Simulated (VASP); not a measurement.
# Mg2Co with LDA: from relaxation to properties

Aim: relax Mg2Co, then compute properties on the relaxed cell. The steps: full relaxation (LDA), second relaxation, single point with fields (LDA), band structure (LDA), total and projected DOS (LDA), elastic tensor by finite strains (LDA), vibrations at Γ (LDA) and total and projected DOS (LDA) with a changed input. The cell is invented: other elements were put on sites of a known structure type. It may not be a known or stable phase. A warning ahead: between some runs the electronic state changes, as is said there, so values from before and after such a change belong to different solutions.

Main program and level: VASP 6.6.1; LDA, spin-polarised from a ferromagnetic start (one magnetic atom a cell); plane waves and PAW (Mg, Co), in the first sound run; inputs show where later runs differ.

### 1. Starting point

Before any relaxation, the start is as follows. The structure is tetragonal, space group P-4m2 (No. 115). The conventional cell has a = 3.156 Å, b = 3.156 Å, c = 4.679 Å, α = 90.00°, β = 90.00°, γ = 90.00°. Nearest to Mg lie 2 Co at 2.04 Å. Nearest to Co lie 4 Mg at 2.04 Å. Farther neighbours are not listed.

As a file:

```
Mg Co
1.0
     3.15568    0.00000    0.00000
     0.00000    3.15568    0.00000
     0.00000    0.00000    4.67918
Mg Co
2 1
Direct
  0.50000 0.00000 0.77776
  0.00000 0.50000 0.22224
  0.00000 0.00000 0.50000
```

### 2. Full relaxation (LDA)

Properties are meant for the cell that this level of theory prefers, so cell and atoms are relaxed first (ISIF = 3) until forces and stress are small; EDIFFG sets the threshold. LDA, the lowest rung, knows the local density alone.

Input file INCAR:

```
SYSTEM = Mg2Co
PREC = Accurate
ENCUT = 400
EDIFF = 1E-06
NELM = 100
ISMEAR = -1
SIGMA = 0.05
LREAL = .FALSE.
ALGO = Normal
GGA = CA
ISPIN = 2
MAGMOM = 0 0 2
LMAXMIX = 4
LORBIT = 11
LWAVE = .FALSE.
LCHARG = .FALSE.
IBRION = 2
NSW = 60
ISIF = 3
EDIFFG = -0.01
```

Input file POSCAR:

```
Mg2Co
1.0
    3.1556849600      0.0000000000      0.0000000000
    0.0000000000      3.1556849600      0.0000000000
    0.0000000000      0.0000000000      4.6791787600
Mg Co
2 1
Direct
    0.5000000000      0.0000000000      0.7777620000
    0.0000000000      0.5000000000      0.2222380000
    0.0000000000      0.0000000000      0.5000000000
```

Input file KPOINTS:

```
Automatic mesh
0
Gamma
7 7 5
0 0 0
```

Potentials, in the order of the species: Mg and Co (LDA family, release 64).

The run is started by

```sh
$ mpirun -np 1 vasp_std
```

Output:

```text
[banner, memory and clock lines left out]
running    1 mpi-ranks, on    1 nodes
 distrk:  each k-point on    1 cores,    1 groups
 distr:  one band on    1 cores,    1 groups

 POSCAR found type information on POSCAR MgCo
 POSCAR found :  2 types and       3 ions
 LDA part: xc-table for (Slater(with rela. corr.)+CA(PZ))
 , standard interpolation
 POSCAR, INCAR and KPOINTS ok, starting setup
 FFT: planning ... GRIDC
 FFT: planning ... GRID_SOFT
 FFT: planning ... GRID
 WAVECAR not read
 entering main loop
       N       E                     dE             d eps       ncg     rms          rms(c)
DAV:   1     0.419865539901E+02    0.41987E+02   -0.44992E+03  1320   0.864E+02
DAV:   2    -0.645779776663E+01   -0.48444E+02   -0.45163E+02  1353   0.175E+02
DAV:   3    -0.780667540484E+01   -0.13489E+01   -0.13357E+01  1603   0.364E+01
DAV:   4    -0.782480524986E+01   -0.18130E-01   -0.18125E-01  1482   0.415E+00
DAV:   5    -0.782533183292E+01   -0.52658E-03   -0.52657E-03  1595   0.712E-01    0.796E+00
DAV:   6    -0.806835257055E+01   -0.24302E+00   -0.72909E+00  1731   0.312E+01    0.800E+00
DAV:   7    -0.769001774655E+01    0.37833E+00   -0.78746E+00  1525   0.379E+01    0.352E+00
DAV:   8    -0.746612083795E+01    0.22390E+00   -0.13317E+00  1662   0.134E+01    0.124E+00
DAV:   9    -0.745793533386E+01    0.81855E-02   -0.28397E-02  1538   0.163E+00    0.494E-01
DAV:  10    -0.745590522105E+01    0.20301E-02   -0.44668E-03  1597   0.746E-01    0.209E-01
DAV:  11    -0.745552809841E+01    0.37712E-03   -0.44666E-04  1600   0.254E-01    0.527E-02
DAV:  12    -0.745552655581E+01    0.15426E-05   -0.80748E-05  1627   0.127E-01    0.212E-02
DAV:  13    -0.745552302097E+01    0.35348E-05   -0.14739E-05  1463   0.514E-02    0.127E-02
DAV:  14    -0.745552080659E+01    0.22144E-05   -0.19149E-06   777   0.155E-02    0.337E-03
DAV:  15    -0.745552066936E+01    0.13723E-06   -0.33910E-07   753   0.565E-03
   1 F= -.74555207E+01 E0= -.74508038E+01  d E =-.745552E+01  mag=     0.0000
 curvature:   0.00 expect dE= 0.000E+00 dE for cont linesearch  0.000E+00
 trial: gam= 0.00000 g(F)=  0.152E+01 g(S)=  0.279E+01 ort = 0.000E+00 (trialstep = 0.100E+01)
 search vector abs. value=  0.431E+01
 bond charge predicted
       N       E                     dE             d eps       ncg     rms          rms(c)
DAV:   1    -0.296977181411E+02   -0.22242E+02   -0.35362E+02  1380   0.327E+02    0.418E+01
DAV:   2    -0.516669277573E+02   -0.21969E+02   -0.56963E+02  1935   0.204E+02    0.493E+01
DAV:   3    -0.139326678016E+02    0.37734E+02   -0.30849E+02  1910   0.126E+02    0.195E+01
DAV:   4    -0.999589475591E+01    0.39368E+01   -0.20378E+01  1419   0.574E+01    0.123E+01
DAV:   5    -0.981197897241E+01    0.18392E+00   -0.11196E+00  1536   0.140E+01    0.100E+01
DAV:   6    -0.944435572175E+01    0.36762E+00   -0.13186E+01  1967   0.221E+01    0.742E+00
DAV:   7    -0.924095156094E+01    0.20340E+00   -0.23710E-01  1511   0.348E+00    0.576E+00
DAV:   8    -0.898596130673E+01    0.25499E+00   -0.49173E-01  1767   0.336E+00    0.284E+00
DAV:   9    -0.891579440081E+01    0.70167E-01   -0.24097E-01  1675   0.208E+00    0.902E-01
DAV:  10    -0.891762510083E+01   -0.18307E-02   -0.10198E-02  1535   0.118E+00    0.874E-01
DAV:  11    -0.891816718383E+01   -0.54208E-03   -0.25949E-04  1624   0.113E-01    0.910E-01
DAV:  12    -0.891465338668E+01    0.35138E-02   -0.64579E-03  1556   0.505E-01    0.538E-01
DAV:  13    -0.891252481114E+01    0.21286E-02   -0.86565E-03  1954   0.654E-01    0.133E-01
DAV:  14    -0.891243318230E+01    0.91629E-04   -0.58545E-04  1785   0.240E-01    0.589E-02
DAV:  15    -0.891242983892E+01    0.33434E-05   -0.39740E-05  1582   0.791E-02    0.429E-02
DAV:  16    -0.891242332674E+01    0.65122E-05   -0.16138E-05  1487   0.293E-02    0.190E-02
DAV:  17    -0.891242080098E+01    0.25258E-05   -0.78739E-06  1019   0.237E-02    0.631E-03
DAV:  18    -0.891242057911E+01    0.22187E-06   -0.94441E-07   704   0.859E-03
   2 F= -.89124206E+01 E0= -.88936875E+01  d E =-.145690E+01  mag=     0.0000
[... from here on, the cycles between the ionic steps are left out ...]
   3 F= -.89784444E+01 E0= -.89627640E+01  d E =-.152292E+01  mag=     0.0012
   4 F= -.90832247E+01 E0= -.90651742E+01  d E =-.104780E+00  mag=    -0.0001
   5 F= -.93524333E+01 E0= -.93351001E+01  d E =-.373989E+00  mag=    -0.0000
   6 F= -.90126038E+01 E0= -.89933333E+01  d E =-.341594E-01  mag=    -0.0000
   7 F= -.94079617E+01 E0= -.93913082E+01  d E =-.429517E+00  mag=     0.0000
   8 F= -.94820851E+01 E0= -.94649388E+01  d E =-.741234E-01  mag=     0.0009
   9 F= -.96738475E+01 E0= -.96547334E+01  d E =-.265886E+00  mag=    -0.0000
  10 F= -.94742179E+01 E0= -.94534461E+01  d E =-.662562E-01  mag=     0.0000
  11 F= -.97249299E+01 E0= -.97057452E+01  d E =-.316968E+00  mag=     0.0000
  12 F= -.97276105E+01 E0= -.97076832E+01  d E =-.319649E+00  mag=    -0.0000
  13 F= -.98460553E+01 E0= -.98255329E+01  d E =-.118445E+00  mag=    -0.0000
  14 F= -.98681523E+01 E0= -.98471585E+01  d E =-.140542E+00  mag=     0.0000
  15 F= -.99549977E+01 E0= -.99352961E+01  d E =-.868454E-01  mag=     0.0000
  16 F= -.99939804E+01 E0= -.99771576E+01  d E =-.125828E+00  mag=     0.0007
  17 F= -.10010855E+02 E0= -.99933864E+01  d E =-.168747E-01  mag=    -0.0000
  18 F= -.10011604E+02 E0= -.99940125E+01  d E =-.176234E-01  mag=     0.0000
  19 F= -.10012465E+02 E0= -.99945541E+01  d E =-.861504E-03  mag=    -0.0010
  20 F= -.10012810E+02 E0= -.99945146E+01  d E =-.120602E-02  mag=    -0.0000
  21 F= -.10012814E+02 E0= -.99945519E+01  d E =-.120965E-02  mag=    -0.0007
  22 F= -.10012728E+02 E0= -.99946430E+01  d E =-.112364E-02  mag=     0.0000
  23 F= -.10012809E+02 E0= -.99945834E+01  d E =-.120531E-02  mag=    -0.0004
  24 F= -.10012812E+02 E0= -.99945667E+01  d E =-.120839E-02  mag=     0.0000
  25 F= -.10012865E+02 E0= -.99946765E+01  d E =-.526122E-04  mag=    -0.0003
  26 F= -.10012875E+02 E0= -.99947103E+01  d E =-.625280E-04  mag=     0.0000
  27 F= -.10012842E+02 E0= -.99947580E+01  d E =-.294897E-04  mag=    -0.0001
  28 F= -.10012871E+02 E0= -.99947433E+01  d E =-.591249E-04  mag=    -0.0001
  29 F= -.10012874E+02 E0= -.99947345E+01  d E =-.612863E-04  mag=    -0.0002
  30 F= -.10012874E+02 E0= -.99947286E+01  d E =-.619391E-04  mag=    -0.0001
  31 F= -.10012893E+02 E0= -.99947486E+01  d E =-.188792E-04  mag=    -0.0000
  32 F= -.10012844E+02 E0= -.99946937E+01  d E =0.298540E-04  mag=    -0.0002
 curvature:  -3.69 expect dE=-0.153E-03 dE for cont linesearch -0.143E-03
 ZBRENT: interpolating
 opt :   1.1656  next Energy=   -10.012913 (dE=-0.385E-04)
 bond charge predicted
       N       E                     dE             d eps       ncg     rms          rms(c)
DAV:   1    -0.100135369221E+02   -0.69289E-03   -0.56504E-03  1513   0.101E+00    0.274E-01
DAV:   2    -0.100252284872E+02   -0.11692E-01   -0.93463E-02  1590   0.333E+00    0.110E+00
DAV:   3    -0.100128581502E+02    0.12370E-01   -0.64448E-02  1572   0.280E+00    0.254E-02
DAV:   4    -0.100128974959E+02   -0.39346E-04   -0.33166E-04  1380   0.142E-01    0.284E-02
DAV:   5    -0.100128952760E+02    0.22199E-05   -0.96903E-06  1454   0.279E-02    0.256E-02
DAV:   6    -0.100128921827E+02    0.30933E-05   -0.36195E-06   868   0.186E-02    0.132E-02
DAV:   7    -0.100128907724E+02    0.14103E-05   -0.44539E-06   937   0.175E-02    0.134E-03
DAV:   8    -0.100128907854E+02   -0.12967E-07   -0.13960E-07   669   0.536E-03
  33 F= -.10012891E+02 E0= -.99947385E+01  d E =-.165855E-04  mag=     0.0000
 curvature:  -0.51 expect dE=-0.403E-05 dE for cont linesearch -0.244E-05
 trial: gam= 0.00000 g(F)=  0.586E-05 g(S)=  0.211E-05 ort =-0.286E-04 (trialstep = 0.643E+00)
 search vector abs. value=  0.797E-05
 reached required accuracy - stopping structural energy minimisation
```

The job ended after 9.9 min (1 MPI rank of AMD EPYC 7R43, shared host; peak memory 0.14 GiB).

The logs omit lines about the potential files and the build; timing stands in the text.

OUTCAR, selected parts (step 2):

```text
ion  position               nearest neighbor table
   1  0.500  0.000  0.778-   3 2.04   3 2.04   2 3.05   2 3.05   2 3.05   2 3.05   2 3.43   2 3.43
                             2 3.43   2 3.43
   2  0.000  0.500  0.222-   3 2.04   3 2.04   1 3.05   1 3.05   1 3.05   1 3.05   1 3.43   1 3.43
                             1 3.43   1 3.43
   3  0.000  0.000  0.500-   1 2.04   2 2.04   2 2.04   1 2.04

  LATTYP: Found a simple tetragonal cell.
 ALAT       =     3.1556849600
 C/A-ratio  =     1.4827775330

 Subroutine GETGRP returns: Found  8 space group operations
 (whereof  8 operations were pure point group operations)

The static configuration has the point symmetry D_2d.

 Found     30 irreducible k-points:

   k-points           NKPTS =     30   k-points in BZ     NKDIM =     30   number of bands    NBANDS=     11

   dimension x,y,z NGX =    24 NGY =   24 NGZ =   32
   dimension x,y,z NGXF=    48 NGYF=   48 NGZF=   64

   ENCUT  =  400.0 eV  29.40 Ry    5.42 a.u.   5.15  5.15  7.63*2*pi/ulx,y,z

   NELECT =      13.0000    total number of electrons

 k-points in reciprocal lattice and weights: Automatic mesh
   0.00000000  0.00000000  0.00000000       0.004
   0.14285714  0.00000000  0.00000000       0.016
   0.28571429  0.00000000  0.00000000       0.016
   0.42857143  0.00000000  0.00000000       0.016
   0.14285714  0.14285714  0.00000000       0.016
   0.28571429  0.14285714  0.00000000       0.033
   0.42857143  0.14285714  0.00000000       0.033
   0.28571429  0.28571429  0.00000000       0.016
   0.42857143  0.28571429  0.00000000       0.033
[...]
0.42857143  0.28571429  0.40000000       0.065
   0.42857143  0.42857143  0.40000000       0.033

 average (electrostatic) potential at core
       1 -36.7089       2 -36.7089       3 -82.8377

 E-fermi :   4.4973

 spin component 1
 k-point     1 :       0.0000    0.0000    0.0000
  band No.  band energies     occupation
    ...
      3       0.4027      1.00000
      4       2.7654      1.00000
      5       3.2750      1.00000
      6       4.3043      0.97938
      7       4.3043      0.97938
      8       4.7668      0.00454
      9      10.0336      0.00000
     10      11.9366      0.00000
     11      14.2281      0.00000

 k-point     2 :       0.1429    0.0000    0.0000
  band No.  band energies     occupation
    ...
      3       0.7277      1.00000
      4       2.8872      1.00000
      5       3.3558      1.00000
      6       4.1841      0.99810
      7       4.3274      0.96766
      8       4.6427      0.05180
      9      10.2653      0.00000
     10      11.4381      0.00000
     11      12.2095      0.00000

 k-point     3 :       0.2857    0.0000    0.0000
  band No.  band energies     occupation
    ...
      4       3.2234      1.00000
      5       3.4956      1.00000
      6       4.0904      0.99971
      7       4.3763      0.91837
      8       4.3806      0.91162
      9       7.4312      0.00000
     10      10.4231      0.00000
     11      11.1775      0.00000

 k-point     4 :       0.4286    0.0000    0.0000
  band No.  band energies     occupation
    ...
      3       2.5780      1.00000
      4       2.9826      1.00000
      5       4.1781      0.99832
      6       4.1808      0.99822
      7       4.4213      0.82046
      8       4.6872      0.02193
      9       5.2790      0.00000
     10       7.8304      0.00000
     11       7.9308      0.00000

 k-point     5 :       0.1429    0.1429    0.0000
  band No.  band energies     occupation
    ...
      3       1.1348      1.00000
      4       3.0229      1.00000
      5       3.4271      1.00000
      6       4.0998      0.99965
      7       4.3388      0.95969
      8       4.5100      0.43700
      9      10.6647      0.00000
     10      10.8636      0.00000
     11      12.4733      0.00000

 k-point     6 :       0.2857    0.1429    0.0000
  band No.  band energies     occupation
    ...
      3       2.2231      1.00000
      4       3.3533      1.00000
      5       3.5610      1.00000
      6       3.9234      0.99999
      7       4.3063      0.97854
      8       4.5473      0.26899
      9       7.7659      0.00000
     10      10.6505      0.00000
     11      11.5099      0.00000

  Total       -0.0055567     -0.0055567      0.0083365      0.0000000      0.0000000      0.0000000
  in kB       -0.1829581     -0.1829581      0.2744865      0.0000000      0.0000000      0.0000000
  external PRESSURE =      -0.0304766 kB  Pullay stress =       0.0000000 kB

  energy-cutoff  :      400.00
  volume of cell :       48.66
      direct lattice vectors                 reciprocal lattice vectors
     2.725228111  0.000000000 -0.000000000     0.366941760  0.000000000  0.000000000
     0.000000000  2.725228111  0.000000000     0.000000000  0.366941760  0.000000000
    -0.000000000 -0.000000000  6.551900475     0.000000000  0.000000000  0.152627471

 POSITION                                       TOTAL-FORCE (eV/Angst)
 -----------------------------------------------------------------------------------
      1.36261     -0.00000      5.31732        -0.000000     -0.000000      0.007792
     -0.00000      1.36261      1.23458         0.000000      0.000000     -0.007792
     -0.00000     -0.00000      3.27595        -0.000000      0.000000      0.000000
 -----------------------------------------------------------------------------------
    total drift:                                0.000000      0.000000      0.000000

  FREE ENERGIE OF THE ION-ELECTRON SYSTEM (eV)
  ---------------------------------------------------
  free  energy   TOTEN  =       -10.0128907854 eV

  energy  without entropy=       -9.9765862059  energy(sigma->0) =       -9.99473850

 reached required accuracy - stopping structural energy minimisation

 total charge
# of ion       s       p       d       tot
------------------------------------------
    1        0.250   0.181   0.028   0.459
    2        0.250   0.181   0.028   0.459
    3        0.443   0.279   7.418   8.140
--------------------------------------------------
tot          0.943   0.640   7.474   9.057

 magnetization (x)
# of ion       s       p       d       tot
------------------------------------------
    1        0.000   0.000   0.000   0.000
    2        0.000   0.000   0.000   0.000
    3        0.000  -0.000   0.000   0.000
--------------------------------------------------
tot          0.000  -0.000   0.000   0.000

[... 6 further parts left out ...]
```

The moments of this start collapse, so this run ends in a non-magnetic state; other starts or orders were not tried. The k-mesh is coarse for a metal. The run keeps the 8 symmetry operations of its start, so it cannot find a distortion of lower symmetry.

Step by step (22 of 33):

```tsv
step	energy less that of the first step (eV)	largest force (eV/Å)	pressure (GPa)	volume (Å³)
1	0.0000	3.9693	25.25	46.60
3	-1.5229	0.4812	-2.13	60.93
4	-1.6277	0.3047	-2.06	59.17
6	-1.5571	3.2850	12.69	44.09
7	-1.9524	0.9834	0.80	51.84
9	-2.2183	1.4325	1.44	49.07
10	-2.0187	1.7798	6.45	43.99
12	-2.2721	1.6514	2.76	46.92
13	-2.3905	1.1705	0.51	47.34
15	-2.4995	0.6207	0.64	47.34
16	-2.5385	0.1485	2.62	47.04
18	-2.5561	0.0406	-0.14	48.79
19	-2.5569	0.0326	-0.14	48.71
21	-2.5573	0.0252	0.07	48.62
22	-2.5572	0.0292	0.04	48.67
24	-2.5573	0.0247	-0.03	48.62
25	-2.5573	0.0127	0.04	48.60
27	-2.5573	0.0093	0.16	48.56
28	-2.5574	0.0012	0.16	48.58
30	-2.5574	0.0045	0.12	48.59
31	-2.5574	0.0003	0.15	48.62
33	-2.5574	0.0078	0.00	48.66
```

```tsv
cell as run	before	after	change
a (Å)	3.156	2.725	-13.6 %
b (Å)	3.156	2.725	-13.6 %
c (Å)	4.679	6.552	+40.0 %
volume (Å³/atom)	15.53	16.22	+4.4 %
```

The atoms that moved most (Å, as changes of fractional coordinates times the final cell):

```tsv
atom	dx	dy	dz	length
Mg1	0.000	0.000	0.221	0.221
Mg2	0.000	0.000	-0.221	0.221
```

Final coordinates:

```xyz
3
Lattice="2.7252 0.0000 0.0000 0.0000 2.7252 0.0000 0.0000 0.0000 6.5519" Properties=species:S:1:pos:R:3 pbc="T T T"
Mg    1.3626    0.0000    5.3173
Mg    0.0000    1.3626    1.2346
Co    0.0000    0.0000    3.2760
```

Numbers from this step:

| Property | Result |
| --- | --- |
| electrons | 13 |
| bands | 11 |
| irreducible k-points | 30 |
| symmetry operations | 8 |
| free energy (TOTEN) | -10.01 eV |
| energy at zero smearing | -9.995 eV |
| Fermi energy | 4.497 eV |
| pressure | -0.003048 GPa |
| metallic, judged on the points sampled | yes |
| SCF cycles over all ionic steps | 300 |

The spin moment in the PAW sphere vanishes on all atoms.

It ends with a largest force of 0.008 eV/Å and a pressure of 0.00 GPa.

(Continued in part 2 of 6.)

[Lines on the potential files, build, host, timing and source positions are cut from VASP's logs without a mark.]

[Logs are printed without paths, hosts, clocks, repeated set-up lines and the standing remarks that a program may print on its own settings, such as how far it seeks lower states.]

[Hosts, paths, dates, database ids (printed as entryN), source tags and the programs' standing remarks are cut or masked in the printed files.]

[A measured line is paired with the nearest computed mode of its activity, which favours agreement.]

[In band tables of VASP the shares of atoms and orbitals are scaled to a sum of 1 inside the atoms' spheres.]
